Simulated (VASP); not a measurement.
# ScCu (Pm-3m) in VASP: a series of runs

Runs on ScCu. Level: PBEsol. Tasks: relaxation of the atoms.

Everything below comes from runs of VASP 6.6.1. Logs are shortened: lines on timing, memory, paths and dates and some standing lists are left out, and cuts for length are marked.

## (1) The cell of the first run

The structure is cubic, space group Pm-3m (No. 221). The conventional cell has a = 2.572 Å, b = 2.572 Å, c = 2.572 Å, α = 90.00°, β = 90.00°, γ = 90.00°. Sc (site symmetry m-3m) has 8 Cu at 2.23 Å and 6 Sc at 2.57 Å within 2.9 Å. Within 2.9 Å of Cu (site symmetry m-3m) lie 8 Sc at 2.23 Å and 6 Cu at 2.57 Å.

## (2) Relaxation of the atoms, PBEsol

Contents of INCAR:

```
SYSTEM = ScCu
ALGO = Normal
EDIFF = 1E-6
EDIFFG = -0.01
ENCUT = 520
GGA = PS
IBRION = 2
ISIF = 2
ISMEAR = -1
LASPH = .TRUE.
LCHARG = .FALSE.
LREAL = .FALSE.
LWAVE = .FALSE.
NELM = 100
NSW = 50
PREC = Accurate
SIGMA = 0.05
```

Contents of KPOINTS:

```
k-points
0
G
  11 11 11
  0 0 0
```

Contents of POSCAR:

```
ScCu
1.0
    2.5722787394      0.0000000000      0.0000000000
    0.0000000000      2.5722787394      0.0000000000
    0.0000000000      0.0000000000      2.5722787394
Sc Cu
1 1
Direct
    0.5000000000      0.5000000000      0.5000000000
    0.0000000000      0.0000000000      0.0000000000
```

Potentials or basis: VASP PAW PBE potentials, release 64 (Sc_sv, Cu).

On the command line:

```
$ cat potpaw_PBE.64/Sc_sv/POTCAR potpaw_PBE.64/Cu/POTCAR > POTCAR
$ mpirun -np 1 vasp_std > vasp.out
```

OUTCAR:

```text
SYSTEM = ScCu
   EDIFF = 1E-6
   EDIFFG = -0.01
   ENCUT = 520
   GGA = PS
   IBRION = 2
   ISIF = 2
   ISMEAR = -1
   LASPH = .TRUE.
   LREAL = .FALSE.
   NELM = 100
   NSW = 50
   PREC = Accurate

 ion  position               nearest neighbor table
   1  0.500  0.500  0.500-   2 2.23   2 2.23   2 2.23   2 2.23   2 2.23   2 2.23   2 2.23   2 2.23

   2  0.000  0.000  0.000-   1 2.23   1 2.23   1 2.23   1 2.23   1 2.23   1 2.23   1 2.23   1 2.23

  LATTYP: Found a simple cubic cell.
 ALAT       =     2.5722787394

  Lattice vectors:

 A1 = (   2.5722787394,   0.0000000000,   0.0000000000)
 A2 = (   0.0000000000,   2.5722787394,   0.0000000000)
 A3 = (   0.0000000000,   0.0000000000,   2.5722787394)

Analysis of symmetry for initial positions (statically):
=====================================================================
 Subroutine PRICEL returns:
 Original cell was already a primitive cell.

 Routine SETGRP: Setting up the symmetry group for a
 simple cubic supercell.

 Subroutine GETGRP returns: Found 48 space group operations
 (whereof 48 operations were pure point group operations)
 out of a pool of 48 trial point group operations.

The static configuration has the point symmetry O_h .

Analysis of symmetry for dynamics (positions and initial velocities):
=====================================================================
 Subroutine PRICEL returns:
 Original cell was already a primitive cell.

 Routine SETGRP: Setting up the symmetry group for a
 simple cubic supercell.

 Subroutine GETGRP returns: Found 48 space group operations
 (whereof 48 operations were pure point group operations)
 out of a pool of 48 trial point group operations.

The dynamic configuration has the point symmetry O_h .

 Subroutine INISYM returns: Found 48 space group operations
 (whereof 48 operations are pure point group operations),
 and found     1 'primitive' translations

----------------------------------------------------------------------------------------

                                     Primitive cell

  volume of cell :      17.0198

  direct lattice vectors                    reciprocal lattice vectors
     2.572278739  0.000000000  0.000000000     0.388760357  0.000000000  0.000000000
     0.000000000  2.572278739  0.000000000     0.000000000  0.388760357  0.000000000
     0.000000000  0.000000000  2.572278739     0.000000000  0.000000000  0.388760357

  length of vectors
     2.572278739  2.572278739  2.572278739     0.388760357  0.388760357  0.388760357

  position of ions in fractional coordinates (direct lattice)
     0.500000000  0.500000000  0.500000000
     0.000000000  0.000000000  0.000000000

  ion indices of the primitive-cell ions
   primitive index   ion index
                 1           1
                 2           2

----------------------------------------------------------------------------------------

 KPOINTS: k-points

Automatic generation of k-mesh.
 Grid dimensions read from file:
 generate k-points for:   11   11   11

 Generating k-lattice:

  Cartesian coordinates                     Fractional coordinates (reciprocal lattice)
     0.035341851  0.000000000  0.000000000     0.090909091  0.000000000  0.000000000
     0.000000000  0.035341851  0.000000000     0.000000000  0.090909091  0.000000000
     0.000000000  0.000000000  0.035341851     0.000000000  0.000000000  0.090909091

  Length of vectors
     0.035341851  0.035341851  0.035341851

  Shift w.r.t. Gamma in fractional coordinates (k-lattice)
     0.000000000  0.000000000  0.000000000

 Subroutine IBZKPT returns following result:
 ===========================================

 Found     56 irreducible k-points:

 Following reciprocal coordinates:
            Coordinates               Weight
  0.000000  0.000000  0.000000      1.000000
  0.090909  0.000000  0.000000      6.000000
  0.181818  0.000000  0.000000      6.000000
  0.272727  0.000000  0.000000      6.000000
  0.363636  0.000000  0.000000      6.000000
  0.454545  0.000000  0.000000      6.000000
[... 16 lines left out ...]
  0.181818  0.090909  0.090909     24.000000
  0.272727  0.090909  0.090909     24.000000
 [... further k-points ...]
   k-points           NKPTS =     56   k-points in BZ     NKDIM =     56   number of bands    NBANDS=     15
   number of dos      NEDOS =    301   number of ions     NIONS =      2
   total plane-waves  NPLWV =   8000
   dimension x,y,z NGX =    20 NGY =   20 NGZ =   20
   dimension x,y,z NGXF=    40 NGYF=   40 NGZF=   40
   ions per type =               1   1
   NGX,Y,Z   is equivalent  to a cutoff of  12.93, 12.93, 12.93 a.u.
   NGXF,Y,Z  is equivalent  to a cutoff of  25.85, 25.85, 25.85 a.u.
 SYSTEM =  ScCu
   PREC   = accura    normal or accurate (medium, high low for compatibility)
   ISTART =      0    job   : 0-new  1-cont  2-samecut
   ICHARG =      2    charge: 1-file 2-atom 10-const
   ISPIN  =      1    spin polarized calculation?
   LNONCOLLINEAR =      F non collinear calculations
   LSORBIT =      F    spin-orbit coupling
   LASPH  =      T    aspherical Exc in radial PAW
   ENCUT  =  520.0 eV  38.22 Ry    6.18 a.u.   4.78  4.78  4.78*2*pi/ulx,y,z
   NELM   =    100;   NELMIN=  2; NELMDL= -5     # of ELM steps
   EDIFF  = 0.1E-05   stopping-criterion for ELM
   LREAL  =      F    real-space projection
   EDIFFG = -.1E-01   stopping-criterion for IOM
   NSW    =     50    number of steps for IOM
   IBRION =      2    ionic relax: 0-MD 1-quasi-New 2-CG
   NFREE  =      1    steps in history (QN), initial steepest desc. (CG)
   ISIF   =      2    stress and relaxation
   ISYM   =      2    0-nonsym 1-usesym 2-fastsym
   POTIM  = 0.5000    time-step for ionic-motion
   TEBEG  =    0.0;   TEEND  =   0.0 temperature during run
   PSTRESS=    0.0 pullay stress
   NELECT =      22.0000    total number of electrons
   NUPDOWN=      -1.0000    fix difference up-down
   EMIN   =  10.00;   EMAX   =-10.00  energy-range for DOS
   EFERMI =   0.00;   METHOD = LEGACY
   ISMEAR =    -1;   SIGMA  =   0.05  broadening in eV -4-tet -1-fermi 0-gaus
   EFERMI_NEDOS =   21; number of points for ismear=-14 and -15
   IALGO  =     38    algorithm
   IMIX   =      4    mixing-type and parameters
     AMIX     =   0.40;   BMIX     =  1.00
     AMIX_MAG =   1.60;   BMIX_MAG =  1.00
  volume/ion in A,a.u.               =       8.51        57.43
  Fermi-wavevector in a.u.,A,eV,Ry     =   1.783327  3.370000 43.270008  3.180256
  Thomas-Fermi vector in A             =   2.847537
   LORBIT       =      0    0 simple, 1 ext, 2 COOP (PROOUT), +10 PAW based schemes
   GGA     = PS    functional components
   LHFCALC =     F    Hartree Fock is set to
   AEXX    =    0.0000 exact exchange contribution
   IVDW    =     0    specifies the selected vdW correction
   LEPSILON=     F    determine dielectric tensor
   LRPA    =     F    only Hartree local field effects (RPA)
 conjugate gradient relaxation of ions
 non-spin polarized calculation
  energy-cutoff  :      520.00
  volume of cell :       17.02
 maximum number of plane-waves:       467
 NGX is ok and might be reduce to    20
   NGX =  9   NGY =  9   NGZ =  9

 number of electron      21.9999966 magnetization

 Free energy of the ion-electron system (eV)
  ---------------------------------------------------
  ext. energy  EPLUGINS =         0.00000000
  ---------------------------------------------------
  free energy    TOTEN  =        -4.31975046 eV

  energy without entropy =       -4.30795669  energy(sigma->0) =       -4.31385358

 E-fermi :  13.5011     XC(G=0): -15.2403

 val. band max:       13.4924666031   @ k =   0.4545   0.3636   0.0909
 cond. band min:      13.5199386869   @ k =   0.2727   0.0909   0.0909
 fundamental gap:      0.0274720838
 Fermi energy:        13.5011253469

 k-point     1 :       0.0000    0.0000    0.0000
  band No.  band energies     occupation
      1     -34.9003      2.00000
      2     -12.7912      2.00000
      3     -12.7912      2.00000
      4     -12.7912      2.00000
      5       4.2651      2.00000
      6       5.0960      2.00000
      7       5.0960      2.00000
      8       7.9660      2.00000
      9       7.9660      2.00000
     10       7.9660      2.00000
     11      13.9755      0.00015
     12      13.9755      0.00015
     13      19.8533      0.00000
     14      19.8533      0.00000
     15      19.8533      0.00000

 k-point     2 :       0.0909    0.0000    0.0000
  band No.  band energies     occupation
      1     -34.8704      2.00000
      2     -12.9986      2.00000
      3     -12.7804      2.00000
      4     -12.7804      2.00000
      5       4.5529      2.00000
      6       5.1819      2.00000
      7       5.2813      2.00000
      8       7.9607      2.00000
      9       7.9607      2.00000
     10       7.9910      2.00000
     11      13.8710      0.00122
     12      14.0760      0.00002
     13      19.2458      0.00000
     14      19.2458      0.00000
     15      19.8125      0.00000

 k-point     3 :       0.1818    0.0000    0.0000
  band No.  band energies     occupation
      1     -34.7895      2.00000
      2     -13.5281      2.00000
      3     -12.7512      2.00000
      4     -12.7512      2.00000
      5       5.3300      2.00000
      6       5.4249      2.00000
      7       5.7825      2.00000
      8       7.9511      2.00000
      9       7.9511      2.00000
     10       8.0590      2.00000
     11      13.5744      0.37516
     12      14.2834      0.00000
     13      17.9950      0.00000
     14      17.9950      0.00000
     15      19.7021      0.00000
[... 343 lines left out ...]
 k-point    23 :       0.1818    0.0909    0.0909
  band No.  band energies     occupation
      1     -34.7335      2.00000
      2     -13.4926      2.00000
      3     -12.9436      2.00000
      4     -12.9089      2.00000
      5       5.6850      2.00000
      6       5.7639      2.00000
      7       5.9554      2.00000
      8       7.8039      2.00000
      9       7.8615      2.00000
     10       8.2352      2.00000
     11      13.8136      0.00385
     12      14.2826      0.00000
     13      17.1545      0.00000
     14      17.7318      0.00000
     15      19.0877      0.00000

 k-point    24 :       0.2727    0.0909    0.0909
  band No.  band energies     occupation
      1     -34.6286      2.00000
      2     -14.1166      2.00000
      3     -12.8860      2.00000
      4     -12.8670      2.00000
      5       5.9696      2.00000
      6       6.5263      2.00000
      7       6.6459      2.00000
      8       7.8527      2.00000
      9       7.8749      2.00000
     10       8.2894      2.00000
     11      13.5199      0.81406
     12      14.1981      0.00000
     13      16.4470      0.00000
     14      16.5375      0.00000
     15      19.0975      0.00000

 [... further k-points ...]

------------------------ aborting loop because EDIFF is reached ----------------------------------------

  FORCE on cell =-STRESS in cart. coord.  units (eV):
  Direction    XX          YY          ZZ          XY          YZ          ZX
  --------------------------------------------------------------------------------------
  -------------------------------------------------------------------------------------
  Total       25.9962061     25.9962061     25.9962061     -0.0000000     -0.0000000      0.0000000
  in kB     2447.1831265   2447.1831265   2447.1831265     -0.0000000     -0.0000000      0.0000000
  external PRESSURE =    2447.1831265 kB  Pullay stress =       0.0000000 kB

 VOLUME and BASIS-vectors are now :
 -----------------------------------------------------------------------------
  energy-cutoff  :      520.00
  volume of cell :       17.02
      direct lattice vectors                 reciprocal lattice vectors
     2.572278739  0.000000000  0.000000000     0.388760357  0.000000000  0.000000000
     0.000000000  2.572278739  0.000000000     0.000000000  0.388760357  0.000000000
     0.000000000  0.000000000  2.572278739     0.000000000  0.000000000  0.388760357

 POSITION                                       TOTAL-FORCE (eV/Angst)
 -----------------------------------------------------------------------------------
      1.28614      1.28614      1.28614         0.000000      0.000000      0.000000
      0.00000      0.00000      0.00000         0.000000      0.000000      0.000000
 -----------------------------------------------------------------------------------
    total drift:                               -0.000000      0.000000      0.000000

  FREE ENERGIE OF THE ION-ELECTRON SYSTEM (eV)
  ---------------------------------------------------
  free  energy   TOTEN  =        -4.3197504563 eV

  energy  without entropy=       -4.3079566943  energy(sigma->0) =       -4.31385358

 reached required accuracy - stopping structural energy minimisation
```

It took 9.5 s on 1 thread of Intel Xeon 6975P-C (Granite Rapids), shared host; peak memory 0.13 GiB.

Results:

```
Free energy             : -4.3198 eV
Pressure after relaxing : 244.7 GPa
Band gap on the k mesh  : zero (bands 11 and 12 overlap by 4.89 eV)
```

Final structure:
```xyz
2
Lattice="2.5723 0.0000 0.0000 0.0000 2.5723 0.0000 0.0000 0.0000 2.5723" Properties=species:S:1:pos:R:3 pbc="T T T"
Sc    1.2861    1.2861    1.2861
Cu    0.0000    0.0000    0.0000
```

Caveat: the relaxation stopped at its first step, so nothing moved; the PAW data sets were made with another functional, which shifts forces and pressure a little.

## (3) Relaxation of the atoms, PBEsol

This run uses another cell than the first one, of 11.06 Å³/atom.

Contents of INCAR:

```
SYSTEM = ScCu
PREC     = Accurate       ! precision mode
ENCUT    = 520            ! plane-wave cutoff, eV
EDIFF    = 1E-6           ! SCF threshold, eV
ISMEAR   = -1             ! smearing method
SIGMA    = 0.05           ! smearing width, eV
LREAL    = .False.        ! projectors in reciprocal space
LASPH    = .True.         ! aspherical terms in the spheres
NELM     = 60             ! most SCF steps
ALGO     = Normal         ! electronic algorithm
ISIF     = 2              ! what is computed and relaxed
LWAVE    = .False.        ! write WAVECAR
LCHARG   = .False.        ! write CHGCAR
GGA      = PS             ! functional
IBRION   = 2              ! ionic algorithm
NSW      = 50             ! ionic steps
EDIFFG   = -0.01          ! ionic threshold
```

Contents of KPOINTS:

```
Automatic mesh
0
Gamma
  11 11 11
  0 0 0
```

Contents of POSCAR:

```
ScCu
1.0
    2.8073667095      0.0000000000      0.0000000000
    0.0000000000      2.8073667095      0.0000000000
    0.0000000000      0.0000000000      2.8073667095
Sc Cu
1 1
Direct
    0.5000000000      0.5000000000      0.5000000000
    0.0000000000      0.0000000000      0.0000000000
```

Potentials or basis: VASP PAW PBE potentials, release 64 (Sc_sv, Cu).

On the command line:

```
$ cat potpaw_PBE.64/Sc_sv/POTCAR potpaw_PBE.64/Cu/POTCAR > POTCAR
$ mpirun -np 1 vasp_std > vasp.out
```

It took 11 s on 1 thread of Intel Xeon 6975P-C (Granite Rapids), shared host; peak memory 0.14 GiB.

It converged, with:

```yaml
Free_energy: -9.2402 eV
Pressure_after_relaxing: 89.2 GPa
Band_gap_on_the_k_mesh: zero (bands 11 and 12 overlap by 3.35 eV)
```

Final structure:
```yaml
crystal:
  lattice:
    - [2.80737, 0.00000, 0.00000]
    - [0.00000, 2.80737, 0.00000]
    - [0.00000, 0.00000, 2.80737]
  atoms:
    - { symbol: Sc, position: [0.50000, 0.50000, 0.50000] }
    - { symbol: Cu, position: [0.00000, 0.00000, 0.00000] }
```

Levels at points of the mesh, in eV from the Fermi level:
| k point | band 9 | band 10 | band 11 | band 12 | band 13 | band 14 |
| --- | --- | --- | --- | --- | --- | --- |
| (0.00, 0.00, 0.00) | -4.45 | -4.45 | 0.50 | 0.50 | 5.00 | 5.00 |

Caveat: the relaxation stopped at its first step, so nothing moved; the PAW data sets were made with another functional, which shifts forces and pressure a little.

## (4) Relaxation of the atoms, PBEsol

This run uses another cell than the first one, of 11.91 Å³/atom.

Contents of INCAR:

```
SYSTEM = ScCu
PREC = Accurate ; ENCUT = 520
EDIFF = 1E-7 ; ISMEAR = -1
SIGMA = 0.05 ; LREAL = .FALSE.
LASPH = .TRUE. ; NELM = 60
ALGO = Normal ; ISIF = 2
LWAVE = .FALSE. ; LCHARG = .FALSE.
GGA = PS ; IBRION = 2
NSW = 50 ; EDIFFG = -0.01
```

Contents of KPOINTS:

```
Automatic mesh
0
G
  11 11 11
  0 0 0
```

Contents of POSCAR:

```
ScCu
1.0
    2.8775797818      0.0000000000      0.0000000000
    0.0000000000      2.8775797818      0.0000000000
    0.0000000000      0.0000000000      2.8775797818
Sc Cu
1 1
Direct
    0.5000000000      0.5000000000      0.5000000000
    0.0000000000      0.0000000000      0.0000000000
```

On the command line:

```
$ cat potpaw_PBE.64/Sc_sv/POTCAR potpaw_PBE.64/Cu/POTCAR > POTCAR
$ mpirun -np 1 vasp_std > vasp.out
```

It took 12 s on 1 thread of Intel Xeon 6975P-C (Granite Rapids), shared host; peak memory 0.15 GiB.

Results (log left out):

| Quantity | Value |
| --- | --- |
| Free energy | -10.0430 eV |
| Pressure after relaxing | 63.1 GPa |
| Band gap on the k mesh | zero (bands 11 and 12 overlap by 3.06 eV) |

Final structure:
```
Sc Cu
1.0
     2.87758    0.00000    0.00000
     0.00000    2.87758    0.00000
     0.00000    0.00000    2.87758
Sc Cu
1 1
Direct
  0.50000 0.50000 0.50000
  0.00000 0.00000 0.00000
```

Levels at points of the mesh, in eV from the Fermi level:
```csv
k point,band 8,band 9,band 10,band 11,band 12,band 13,band 14,band 15
"(0.00, 0.00, 0.00)",-4.18,-4.18,-4.18,0.49,0.49,4.64,4.64,4.64
```

Caveat: the relaxation stopped at its first step, so nothing moved; the PAW data sets were made with another functional, which shifts forces and pressure a little.

## (5) Overview

```tsv
cell	gap on the mesh (eV)	pressure (GPa)
atoms relaxed from a = 2.572 Å, 2 atoms	none	244.7
atoms relaxed from a = 2.807 Å, 2 atoms	none	89.2
atoms relaxed from a = 2.878 Å, 2 atoms	none	63.1
```

Alike in all rows: task relaxation of the atoms; level PBEsol; potentials or basis VASP PAW PBE potentials, release 64 (Sc_sv, Cu); no spin polarisation; k mesh 11 × 11 × 11; cutoff (eV) 520; smearing fermi-dirac 0.05 eV.

Caveats: the relaxation stopped at its first step, so nothing moved; the PAW data sets were made with another functional, which shifts forces and pressure a little.

Absolute energies hang on the potentials; compare differences alone.

The gap in the log of VASP goes by the Fermi energy; the results here count the filled bands.